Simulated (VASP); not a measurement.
# GdZn (P4mm) in VASP: further runs

The runs below take GdZn through single point, with PBEsol.

All numbers are computed with VASP 6.6.1; they aren't measurements. Logs are shortened: lines on timing, memory, paths and dates and some standing lists are left out, and cuts for length are marked.

## 1. The cell of the first run

It takes space group P4mm (No. 99, tetragonal). The conventional cell has a = 3.618 Å, b = 3.618 Å, c = 3.618 Å, α = 90.00°, β = 90.00°, γ = 90.00°. Within 4.0 Å of Gd (site symmetry 4mm) lie 8 Zn at 3.02 to 3.25 Å and 6 Gd at 3.62 Å. Zn (site symmetry 4mm) has 8 Gd at 3.02 to 3.25 Å and 6 Zn at 3.62 Å within 4.0 Å.

## 2. Single point, PBEsol, collinear spin, ferromagnetic start

INCAR reads:

```
SYSTEM = GdZn
  PREC = Accurate
  ENCUT = 520
  EDIFF = 1E-6
  ISMEAR = -1
  SIGMA = 0.15
  LREAL = .FALSE.
  LASPH = .TRUE.
  NELM = 150
  ALGO = Normal
  ISIF = 2
  LWAVE = .FALSE.
  LCHARG = .FALSE.
  ISPIN = 2
  MAGMOM = 4.9 0
  LORBIT = 11
  LMAXMIX = 6
  GGA = PS
  NBANDS = 26
```

KPOINTS reads:

```
Automatic mesh
0
G
  6 6 6
  0 0 0
```

POSCAR reads:

```
GdZn
1.0
    3.6180000000      0.0000000000      0.0000000000
    0.0000000000      3.6180000000      0.0000000000
    0.0000000000      0.0000000000      3.6180000000
Gd Zn
1 1
Direct
    0.0000000000      0.0000000000     -0.0552791598
    0.5000000000      0.5000000000      0.5000000000
```

Potentials or basis: VASP PAW PBE potentials, release 64 (Gd, Zn).

On the command line:

```bash
$ cat potpaw_PBE.64/Gd/POTCAR potpaw_PBE.64/Zn/POTCAR > POTCAR
$ mpirun -np 1 vasp_std > vasp.out
```

OUTCAR:

```text
SYSTEM = GdZn
   PREC = Accurate
   ENCUT = 520
   EDIFF = 1E-6
   ISMEAR = -1
   LREAL = .FALSE.
   LASPH = .TRUE.
   NELM = 150
   ISIF = 2
   ISPIN = 2
   LORBIT = 11
   GGA = PS

 ion  position               nearest neighbor table
   1  0.000  0.000  0.945-   2 3.02   2 3.02   2 3.02   2 3.02   2 3.25   2 3.25   2 3.25   2 3.25

   2  0.500  0.500  0.500-   1 3.02   1 3.02   1 3.02   1 3.02   1 3.25   1 3.25   1 3.25   1 3.25

  LATTYP: Found a simple cubic cell.
 ALAT       =     3.6180000000

  Lattice vectors:

 A1 = (   3.6180000000,   0.0000000000,   0.0000000000)
 A2 = (   0.0000000000,   3.6180000000,   0.0000000000)
 A3 = (   0.0000000000,   0.0000000000,   3.6180000000)

Analysis of symmetry for initial positions (statically):
=====================================================================
 Subroutine PRICEL returns:
 Original cell was already a primitive cell.

 Routine SETGRP: Setting up the symmetry group for a
 simple cubic supercell.

 Subroutine GETGRP returns: Found  8 space group operations
 (whereof  8 operations were pure point group operations)
 out of a pool of 48 trial point group operations.

The static configuration has the point symmetry C_4v.

Analysis of symmetry for dynamics (positions and initial velocities):
=====================================================================
 Subroutine PRICEL returns:
 Original cell was already a primitive cell.

 Routine SETGRP: Setting up the symmetry group for a
 simple cubic supercell.

 Subroutine GETGRP returns: Found  8 space group operations
 (whereof  8 operations were pure point group operations)
 out of a pool of 48 trial point group operations.

The dynamic configuration has the point symmetry C_4v.

Analysis of structural, dynamic, and magnetic symmetry:
=====================================================================
 Subroutine PRICEL returns:
 Original cell was already a primitive cell.

 Routine SETGRP: Setting up the symmetry group for a
 simple cubic supercell.

 Subroutine GETGRP returns: Found  8 space group operations
 (whereof  8 operations were pure point group operations)
 out of a pool of 48 trial point group operations.

The overall configuration has the point symmetry C_4v.

 Subroutine INISYM returns: Found  8 space group operations
 (whereof  8 operations are pure point group operations),
 and found     1 'primitive' translations

----------------------------------------------------------------------------------------

                                     Primitive cell

  volume of cell :      47.3593

  direct lattice vectors                    reciprocal lattice vectors
     3.618000000  0.000000000  0.000000000     0.276395799  0.000000000  0.000000000
     0.000000000  3.618000000  0.000000000     0.000000000  0.276395799  0.000000000
     0.000000000  0.000000000  3.618000000     0.000000000  0.000000000  0.276395799

  length of vectors
     3.618000000  3.618000000  3.618000000     0.276395799  0.276395799  0.276395799

  position of ions in fractional coordinates (direct lattice)
     0.000000000  0.000000000  0.944720840
     0.500000000  0.500000000  0.500000000

  ion indices of the primitive-cell ions
   primitive index   ion index
                 1           1
                 2           2

----------------------------------------------------------------------------------------

 KPOINTS: Automatic mesh

Automatic generation of k-mesh.
 Grid dimensions read from file:
 generate k-points for:    6    6    6

 Generating k-lattice:

  Cartesian coordinates                     Fractional coordinates (reciprocal lattice)
     0.046065966  0.000000000  0.000000000     0.166666667  0.000000000  0.000000000
     0.000000000  0.046065966  0.000000000     0.000000000  0.166666667  0.000000000
     0.000000000  0.000000000  0.046065966     0.000000000  0.000000000  0.166666667

  Length of vectors
     0.046065966  0.046065966  0.046065966

  Shift w.r.t. Gamma in fractional coordinates (k-lattice)
     0.000000000  0.000000000  0.000000000

 Subroutine IBZKPT returns following result:
 ===========================================

 Found     40 irreducible k-points:

 Following reciprocal coordinates:
            Coordinates               Weight
  0.000000  0.000000  0.000000      1.000000
  0.166667  0.000000  0.000000      4.000000
  0.000000  0.000000  0.166667      2.000000
  0.333333  0.000000  0.000000      4.000000
  0.000000  0.000000  0.333333      2.000000
  0.500000  0.000000  0.000000      2.000000
[... 16 lines left out ...]
  0.166667  0.166667  0.166667      8.000000
  0.333333  0.166667  0.166667     16.000000
 [... further k-points ...]
   k-points           NKPTS =     40   k-points in BZ     NKDIM =     40   number of bands    NBANDS=     26
   number of dos      NEDOS =    301   number of ions     NIONS =      2
   total plane-waves  NPLWV =  21952
   dimension x,y,z NGX =    28 NGY =   28 NGZ =   28
   dimension x,y,z NGXF=    56 NGYF=   56 NGZF=   56
   ions per type =               1   1
   NGX,Y,Z   is equivalent  to a cutoff of  12.87, 12.87, 12.87 a.u.
   NGXF,Y,Z  is equivalent  to a cutoff of  25.73, 25.73, 25.73 a.u.
 SYSTEM =  GdZn
   PREC   = accura    normal or accurate (medium, high low for compatibility)
   ISTART =      0    job   : 0-new  1-cont  2-samecut
   ICHARG =      2    charge: 1-file 2-atom 10-const
   ISPIN  =      2    spin polarized calculation?
   LNONCOLLINEAR =      F non collinear calculations
   LSORBIT =      F    spin-orbit coupling
   LASPH  =      T    aspherical Exc in radial PAW
   ENCUT  =  520.0 eV  38.22 Ry    6.18 a.u.   6.73  6.73  6.73*2*pi/ulx,y,z
   NELM   =    150;   NELMIN=  2; NELMDL= -5     # of ELM steps
   EDIFF  = 0.1E-05   stopping-criterion for ELM
   LREAL  =      F    real-space projection
   EDIFFG = 0.1E-04   stopping-criterion for IOM
   NSW    =      0    number of steps for IOM
   IBRION =     -1    ionic relax: 0-MD 1-quasi-New 2-CG
   NFREE  =      0    steps in history (QN), initial steepest desc. (CG)
   ISIF   =      2    stress and relaxation
   ISYM   =      2    0-nonsym 1-usesym 2-fastsym
   POTIM  = 0.5000    time-step for ionic-motion
   TEBEG  =    0.0;   TEEND  =   0.0 temperature during run
   PSTRESS=    0.0 pullay stress
   NELECT =      30.0000    total number of electrons
   NUPDOWN=      -1.0000    fix difference up-down
   EMIN   =  10.00;   EMAX   =-10.00  energy-range for DOS
   EFERMI =   0.00;   METHOD = LEGACY
   ISMEAR =    -1;   SIGMA  =   0.15  broadening in eV -4-tet -1-fermi 0-gaus
   EFERMI_NEDOS =   21; number of points for ismear=-14 and -15
   IALGO  =     38    algorithm
   IMIX   =      4    mixing-type and parameters
     AMIX     =   0.40;   BMIX     =  1.00
     AMIX_MAG =   1.60;   BMIX_MAG =  1.00
  volume/ion in A,a.u.               =      23.68       159.80
  Fermi-wavevector in a.u.,A,eV,Ry     =   1.405983  2.656922 26.895830  1.976788
  Thomas-Fermi vector in A             =   2.528389
   LORBIT       =     11    0 simple, 1 ext, 2 COOP (PROOUT), +10 PAW based schemes
   GGA     = PS    functional components
   LHFCALC =     F    Hartree Fock is set to
   AEXX    =    0.0000 exact exchange contribution
   IVDW    =     0    specifies the selected vdW correction
   LEPSILON=     F    determine dielectric tensor
   LRPA    =     F    only Hartree local field effects (RPA)
 spin polarized calculation
  energy-cutoff  :      520.00
  volume of cell :       47.36
 maximum number of plane-waves:      1328
 NGX is ok and might be reduce to    28
   NGX = 13   NGY = 13   NGZ = 13

 number of electron      29.9999975 magnetization       7.3657538

 Free energy of the ion-electron system (eV)
  ---------------------------------------------------
  ext. energy  EPLUGINS =         0.00000000
  ---------------------------------------------------
  free energy    TOTEN  =       -14.32185403 eV

  energy without entropy =      -14.15948574  energy(sigma->0) =      -14.24066989

 E-fermi :   2.7651     XC(G=0): -10.7169

 val. band max:        2.7614084974   @ k =   0.1667   0.1667   0.3333
 cond. band min:       2.7669226977   @ k =   0.0000   0.0000   0.5000
 fundamental gap:      0.0055142003
 Fermi energy:         2.7650875444

 spin component 1

 k-point     1 :       0.0000    0.0000    0.0000
  band No.  band energies     occupation
      1     -42.2606      1.00000
      2     -19.5230      1.00000
      3     -19.5230      1.00000
      4     -19.5217      1.00000
      5      -4.3523      1.00000
      6      -4.3339      1.00000
[... 18 lines left out ...]
     25       7.7056      0.00000
     26      10.9422      0.00000

 k-point     2 :       0.1667    0.0000    0.0000
  band No.  band energies     occupation
      1     -42.2554      1.00000
      2     -19.6263      1.00000
      3     -19.5144      1.00000
      4     -19.5130      1.00000
      5      -4.3287      1.00000
      6      -4.2980      1.00000
[... 18 lines left out ...]
     25       9.3246      0.00000
     26      12.1253      0.00000

 k-point     3 :       0.0000    0.0000    0.1667
  band No.  band energies     occupation
      1     -42.2554      1.00000
      2     -19.6242      1.00000
      3     -19.5145      1.00000
      4     -19.5145      1.00000
      5      -4.3389      1.00000
      6      -4.2893      1.00000
[... 572 lines left out ...]
 k-point    23 :       0.1667    0.1667    0.1667
  band No.  band energies     occupation
      1     -42.2451      1.00000
      2     -19.6161      1.00000
      3     -19.6003      1.00000
      4     -19.5983      1.00000
      5      -4.2638      1.00000
      6      -4.2526      1.00000
[... 18 lines left out ...]
     25       9.2947      0.00000
     26      13.8671      0.00000

 k-point    24 :       0.3333    0.1667    0.1667
  band No.  band energies     occupation
      1     -42.2347      1.00000
      2     -19.7992      1.00000
      3     -19.5880      1.00000
      4     -19.5795      1.00000
      5      -4.2471      1.00000
      6      -4.2426      1.00000
[... 18 lines left out ...]
     25      11.0290      0.00000
     26      12.3937      0.00000

 [... further k-points ...]

 spin component 2

 k-point     1 :       0.0000    0.0000    0.0000
  band No.  band energies     occupation
      1     -39.1103      1.00000
      2     -17.2060      1.00000
      3     -17.2060      1.00000
      4     -17.2050      1.00000
      5      -4.3218      1.00000
      6      -4.3065      1.00000
[... 18 lines left out ...]
     25       8.3682      0.00000
     26      11.6767      0.00000

 k-point     2 :       0.1667    0.0000    0.0000
  band No.  band energies     occupation
      1     -39.1037      1.00000
      2     -17.3354      1.00000
      3     -17.1950      1.00000
      4     -17.1938      1.00000
      5      -4.3008      1.00000
      6      -4.2697      1.00000
[... 18 lines left out ...]
     25      10.0590      0.00000
     26      12.8193      0.00000

 k-point     3 :       0.0000    0.0000    0.1667
  band No.  band energies     occupation
      1     -39.1037      1.00000
      2     -17.3332      1.00000
      3     -17.1951      1.00000
      4     -17.1951      1.00000
      5      -4.3092      1.00000
      6      -4.2614      1.00000
[... 572 lines left out ...]
 k-point    23 :       0.1667    0.1667    0.1667
  band No.  band energies     occupation
      1     -39.0907      1.00000
      2     -17.3245      1.00000
      3     -17.2995      1.00000
      4     -17.2975      1.00000
      5      -4.2369      1.00000
      6      -4.2291      1.00000
[... 18 lines left out ...]
     25      10.1754      0.00000
     26      14.3953      0.00000

 k-point    24 :       0.3333    0.1667    0.1667
  band No.  band energies     occupation
      1     -39.0776      1.00000
      2     -17.5461      1.00000
      3     -17.2853      1.00000
      4     -17.2730      1.00000
      5      -4.2266      1.00000
      6      -4.2212      1.00000
[... 18 lines left out ...]
     25      11.8835      0.00000
     26      13.0272      0.00000

 [... further k-points ...]

------------------------ aborting loop because EDIFF is reached ----------------------------------------

  FORCE on cell =-STRESS in cart. coord.  units (eV):
  Direction    XX          YY          ZZ          XY          YZ          ZX
  --------------------------------------------------------------------------------------
  -------------------------------------------------------------------------------------
  Total       -0.7521301     -0.7521301     -0.8385736      0.0000000      0.0000000      0.0000000
  in kB      -25.4447319    -25.4447319    -28.3691343      0.0000000      0.0000000      0.0000000
  external PRESSURE =     -26.4195327 kB  Pullay stress =       0.0000000 kB

 VOLUME and BASIS-vectors are now :
 -----------------------------------------------------------------------------
  energy-cutoff  :      520.00
  volume of cell :       47.36
      direct lattice vectors                 reciprocal lattice vectors
     3.618000000  0.000000000  0.000000000     0.276395799  0.000000000  0.000000000
     0.000000000  3.618000000  0.000000000     0.000000000  0.276395799  0.000000000
     0.000000000  0.000000000  3.618000000     0.000000000  0.000000000  0.276395799

 POSITION                                       TOTAL-FORCE (eV/Angst)
 -----------------------------------------------------------------------------------
      0.00000      0.00000      3.41800         0.000000     -0.000000      0.501031
      1.80900      1.80900      1.80900        -0.000000      0.000000     -0.501031
 -----------------------------------------------------------------------------------
    total drift:                                0.000000      0.000000      0.000476

  FREE ENERGIE OF THE ION-ELECTRON SYSTEM (eV)
  ---------------------------------------------------
  free  energy   TOTEN  =       -14.3218540319 eV

  energy  without entropy=      -14.1594857437  energy(sigma->0) =      -14.24066989

 total charge

# of ion       s       p       d       f       tot
--------------------------------------------------
    1        2.048   5.571   0.542   7.033  15.194
    2        0.691   0.393   9.687   0.000  10.770
--------------------------------------------------
tot          2.739   5.964  10.229   7.033  25.964

 magnetization (x)

# of ion       s       p       d       f       tot
--------------------------------------------------
    1        0.002  -0.059   0.177   6.754   6.874
    2       -0.020   0.018   0.009   0.000   0.007
--------------------------------------------------
tot         -0.019  -0.041   0.186   6.754   6.881
```

Wall time 92 s (1 thread of Intel Xeon 6975P-C (Granite Rapids), shared host); peak memory 0.23 GiB.

Results:

| Quantity | Value |
| --- | --- |
| Free energy | -14.3219 eV |
| Pressure | -2.6 GPa |
| Largest force | 0.501 eV/Å |
| Net moment | 7.37 μB per cell |
| Site moments | Gd +6.87; Zn +0.01 μB |
| Valence electrons inside the program's atomic spheres | Gd 15.19; Zn 10.77 |

Forces on the atoms (eV/Å):
```
Gd   0.000  0.000  0.501
Zn   0.000  0.000 -0.501
```

Caveat: the PAW data sets were made with another functional, which shifts forces and pressure a little; spin-orbit coupling is left out, which moves the levels of the heavy elements; without U or exact exchange the f levels are misplaced, which can shift volumes.

(Part 1 of 2 ends here.)
